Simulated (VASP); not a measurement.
# Ti2AlC (P6_3/mmc) in VASP: notebook, part 2 of 2

VASP 6.6.1. The steps go on from the part before.

### Step 3. Single point, PBE (the database's cell, atoms relaxed)

INCAR

```
SYSTEM = Ti2AlC
ALGO = Fast
EDIFF = 1E-6
ENCUT = 520
GGA = PE
ISIF = 2
ISMEAR = 0
LASPH = .True.
LCHARG = .False.
LREAL = .False.
LWAVE = .False.
NBANDS = 41
NELM = 100
PREC = Accurate
SIGMA = 0.1
```

KPOINTS

```
k-points
0
Gamma
  15 15 4
  0 0 0
```

POSCAR

```
Ti2AlC
1.0
    3.0574483753      0.0000000000      0.0000000000
   -1.5287241876      2.6478279638      0.0000000000
    0.0000000000      0.0000000000     13.6859801900
Ti Al C
4 2 2
Direct
    0.3333333333      0.6666666667      0.0836576868
    0.6666666667      0.3333333333      0.5836576868
    0.6666666667      0.3333333333      0.9163423132
    0.3333333333      0.6666666667      0.4163423132
    0.3333333333      0.6666666667      0.7500000000
    0.6666666667      0.3333333333      0.2500000000
    0.0000000000      0.0000000000      0.0000000000
    0.0000000000      0.0000000000      0.5000000000
```

Potentials or basis: VASP PAW PBE potentials, release 64 (Ti_sv, Al, C).

Started as:

```
> cat potpaw_PBE.64/Ti_sv/POTCAR potpaw_PBE.64/Al/POTCAR potpaw_PBE.64/C/POTCAR > POTCAR
> mpirun -np 1 vasp_std > vasp.out
```

OUTCAR:

```text
SYSTEM = Ti2AlC
   EDIFF = 1E-6
   ENCUT = 520
   GGA = PE
   ISIF = 2
   ISMEAR = 0
   LASPH = .True.
   LREAL = .False.
   NELM = 100
   PREC = Accurate

 ion  position               nearest neighbor table
   1  0.333  0.667  0.084-   7 2.10   7 2.10   7 2.10   6 2.88   6 2.88   6 2.88   3 2.89   3 2.89
                             3 2.89
   2  0.667  0.333  0.584-   8 2.10   8 2.10   8 2.10   5 2.88   5 2.88   5 2.88   4 2.89   4 2.89
                             4 2.89
   3  0.667  0.333  0.916-   7 2.10   7 2.10   7 2.10   5 2.88   5 2.88   5 2.88   1 2.89   1 2.89
                             1 2.89
   4  0.333  0.667  0.416-   8 2.10   8 2.10   8 2.10   6 2.88   6 2.88   6 2.88   2 2.89   2 2.89
                             2 2.89
   5  0.333  0.667  0.750-   2 2.88   3 2.88   2 2.88   3 2.88   2 2.88   3 2.88
   6  0.667  0.333  0.250-   1 2.88   4 2.88   1 2.88   4 2.88   1 2.88   4 2.88
   7  0.000  0.000  0.000-   1 2.10   3 2.10   3 2.10   1 2.10   3 2.10   1 2.10
   8  0.000  0.000  0.500-   2 2.10   4 2.10   2 2.10   4 2.10   2 2.10   4 2.10

  LATTYP: Found a hexagonal cell.
 ALAT       =     3.0574483753
 C/A-ratio  =     4.4762751517

  Lattice vectors:

 A1 = (   3.0574483753,   0.0000000000,   0.0000000000)
 A2 = (  -1.5287241876,   2.6478279638,   0.0000000000)
 A3 = (   0.0000000000,   0.0000000000,  13.6859801900)

Analysis of symmetry for initial positions (statically):
=====================================================================
 Subroutine PRICEL returns:
 Original cell was already a primitive cell.

 Routine SETGRP: Setting up the symmetry group for a
 hexagonal supercell.

 Subroutine GETGRP returns: Found 24 space group operations
 (whereof 12 operations were pure point group operations)
 out of a pool of 24 trial point group operations.

The static configuration has the point symmetry D_3d.
 The point group associated with its full space group is D_6h.

Analysis of symmetry for dynamics (positions and initial velocities):
=====================================================================
 Subroutine PRICEL returns:
 Original cell was already a primitive cell.

 Routine SETGRP: Setting up the symmetry group for a
 hexagonal supercell.

 Subroutine GETGRP returns: Found 24 space group operations
 (whereof 12 operations were pure point group operations)
 out of a pool of 24 trial point group operations.

The dynamic configuration has the point symmetry D_3d.
 The point group associated with its full space group is D_6h.

 Subroutine INISYM returns: Found 24 space group operations
 (whereof 12 operations are pure point group operations),
 and found     1 'primitive' translations

----------------------------------------------------------------------------------------

                                     Primitive cell

  volume of cell :     110.7962

  direct lattice vectors                    reciprocal lattice vectors
     3.057448375  0.000000000  0.000000000     0.327070118  0.188834020  0.000000000
    -1.528724188  2.647827964  0.000000000     0.000000000  0.377668041  0.000000000
     0.000000000  0.000000000 13.685980190     0.000000000  0.000000000  0.073067474

  length of vectors
     3.057448375  3.057448375 13.685980190     0.377668041  0.377668041  0.073067474

  position of ions in fractional coordinates (direct lattice)
[... 74 lines left out ...]
   number of dos      NEDOS =    301   number of ions     NIONS =      8
   total plane-waves  NPLWV =  62208
   dimension x,y,z NGX =    24 NGY =   24 NGZ =  108
   dimension x,y,z NGXF=    48 NGYF=   48 NGZF=  216
   ions per type =               4   2   2
   NGX,Y,Z   is equivalent  to a cutoff of  13.05, 13.05, 13.12 a.u.
   NGXF,Y,Z  is equivalent  to a cutoff of  26.10, 26.10, 26.24 a.u.
 SYSTEM =  Ti2AlC
   PREC   = accura    normal or accurate (medium, high low for compatibility)
   ISTART =      0    job   : 0-new  1-cont  2-samecut
   ICHARG =      2    charge: 1-file 2-atom 10-const
   ISPIN  =      1    spin polarized calculation?
   LNONCOLLINEAR =      F non collinear calculations
   LSORBIT =      F    spin-orbit coupling
   LASPH  =      T    aspherical Exc in radial PAW
   ENCUT  =  520.0 eV  38.22 Ry    6.18 a.u.   5.68  5.68 25.45*2*pi/ulx,y,z
   NELM   =    100;   NELMIN=  2; NELMDL= -5     # of ELM steps
   EDIFF  = 0.1E-05   stopping-criterion for ELM
   LREAL  =      F    real-space projection
   EDIFFG = 0.1E-04   stopping-criterion for IOM
   NSW    =      0    number of steps for IOM
   IBRION =     -1    ionic relax: 0-MD 1-quasi-New 2-CG
   NFREE  =      0    steps in history (QN), initial steepest desc. (CG)
   ISIF   =      2    stress and relaxation
   ISYM   =      2    0-nonsym 1-usesym 2-fastsym
   POTIM  = 0.5000    time-step for ionic-motion
   TEBEG  =    0.0;   TEEND  =   0.0 temperature during run
   PSTRESS=    0.0 pullay stress
   NELECT =      62.0000    total number of electrons
   NUPDOWN=      -1.0000    fix difference up-down
   EMIN   =  10.00;   EMAX   =-10.00  energy-range for DOS
   EFERMI =   0.00;   METHOD = LEGACY
   ISMEAR =     0;   SIGMA  =   0.10  broadening in eV -4-tet -1-fermi 0-gaus
   EFERMI_NEDOS =   21; number of points for ismear=-14 and -15
   IALGO  =     68    algorithm
   IMIX   =      4    mixing-type and parameters
     AMIX     =   0.40;   BMIX     =  1.00
     AMIX_MAG =   1.60;   BMIX_MAG =  1.00
  volume/ion in A,a.u.               =      13.85        93.46
  Fermi-wavevector in a.u.,A,eV,Ry     =   1.349057  2.549349 24.762006  1.819956
  Thomas-Fermi vector in A             =   2.476676
   LORBIT       =      0    0 simple, 1 ext, 2 COOP (PROOUT), +10 PAW based schemes
   GGA     = PE    functional components
   LHFCALC =     F    Hartree Fock is set to
   AEXX    =    0.0000 exact exchange contribution
   IVDW    =     0    specifies the selected vdW correction
   LEPSILON=     F    determine dielectric tensor
   LRPA    =     F    only Hartree local field effects (RPA)
 non-spin polarized calculation
 RMM-DIIS sequential band-by-band and
 Gauss-broadening in eV      SIGMA  =   0.10
  energy-cutoff  :      520.00
  volume of cell :      110.80
 maximum number of plane-waves:      3009
 NGX is ok and might be reduce to    24
   NGX = 11   NGY = 11   NGZ = 51

 number of electron      61.9999990 magnetization

 Free energy of the ion-electron system (eV)
  ---------------------------------------------------
  ext. energy  EPLUGINS =         0.00000000
  ---------------------------------------------------
  free energy    TOTEN  =       -62.97284036 eV

  energy without entropy =      -62.96005403  energy(sigma->0) =      -62.96644720

 E-fermi :   8.0546     XC(G=0): -11.4019

 val. band max:        8.0492476311   @ k =   0.2667   0.0667   0.5000
 cond. band min:       8.0571909496   @ k =   0.3333   0.3333   0.2500
 fundamental gap:      0.0079433185
 Fermi energy:         8.0545704641

 k-point     1 :       0.0000    0.0000    0.0000
  band No.  band energies     occupation
      1     -48.5093      2.00000
      2     -48.5093      2.00000
      3     -48.4371      2.00000
      4     -48.4371      2.00000
      5     -25.0341      2.00000
      6     -25.0318      2.00000
[... 1045 lines left out ...]
     40      11.2032      0.00000
     41      11.3343      0.00000

 [... further k-points ...]

------------------------ aborting loop because EDIFF is reached ----------------------------------------

  FORCE on cell =-STRESS in cart. coord.  units (eV):
  Direction    XX          YY          ZZ          XY          YZ          ZX
  --------------------------------------------------------------------------------------
  -------------------------------------------------------------------------------------
  Total        0.9596823      0.9596823      1.0539404      0.0000000      0.0000000      0.0000000
  in kB       13.8775641     13.8775641     15.2405916      0.0000000      0.0000000      0.0000000
  external PRESSURE =      14.3319066 kB  Pullay stress =       0.0000000 kB

 VOLUME and BASIS-vectors are now :
 -----------------------------------------------------------------------------
  energy-cutoff  :      520.00
  volume of cell :      110.80
      direct lattice vectors                 reciprocal lattice vectors
     3.057448375  0.000000000  0.000000000     0.327070118  0.188834020  0.000000000
    -1.528724188  2.647827964  0.000000000     0.000000000  0.377668041  0.000000000
     0.000000000  0.000000000 13.685980190     0.000000000  0.000000000  0.073067474

 POSITION                                       TOTAL-FORCE (eV/Angst)
 -----------------------------------------------------------------------------------
     -0.00000      1.76522      1.14494        -0.000000      0.000000      0.026396
      1.52872      0.88261      7.98793         0.000000     -0.000000      0.026396
      1.52872      0.88261     12.54104         0.000000      0.000000     -0.026396
     -0.00000      1.76522      5.69805        -0.000000     -0.000000     -0.026396
     -0.00000      1.76522     10.26449        -0.000000      0.000000      0.000000
      1.52872      0.88261      3.42150         0.000000      0.000000      0.000000
      0.00000      0.00000      0.00000        -0.000000      0.000000      0.000000
      0.00000      0.00000      6.84299        -0.000000      0.000000      0.000000
 -----------------------------------------------------------------------------------
    total drift:                               -0.000000      0.000000     -0.000000

  FREE ENERGIE OF THE ION-ELECTRON SYSTEM (eV)
  ---------------------------------------------------
  free  energy   TOTEN  =       -62.9728403625 eV

  energy  without entropy=      -62.9600540319  energy(sigma->0) =      -62.96644720
```

It took 18 min on 1 thread of Intel Xeon Platinum 8488C (Sapphire Rapids), shared host; peak memory 0.44 GiB.

What came out:

- Free energy: -62.9728 eV
- Pressure: 1.4 GPa
- Largest force: 0.026 eV/Å
- Band gap on the k mesh: none (metal or under the smearing width)

Forces in eV/Å, atoms in the order of the input:
```
Ti   0.000  0.000  0.026
Ti   0.000  0.000  0.026
Ti   0.000  0.000 -0.026
Ti   0.000  0.000 -0.026
Al   0.000  0.000  0.000
Al   0.000  0.000  0.000
C    0.000  0.000  0.000
C    0.000  0.000  0.000
```
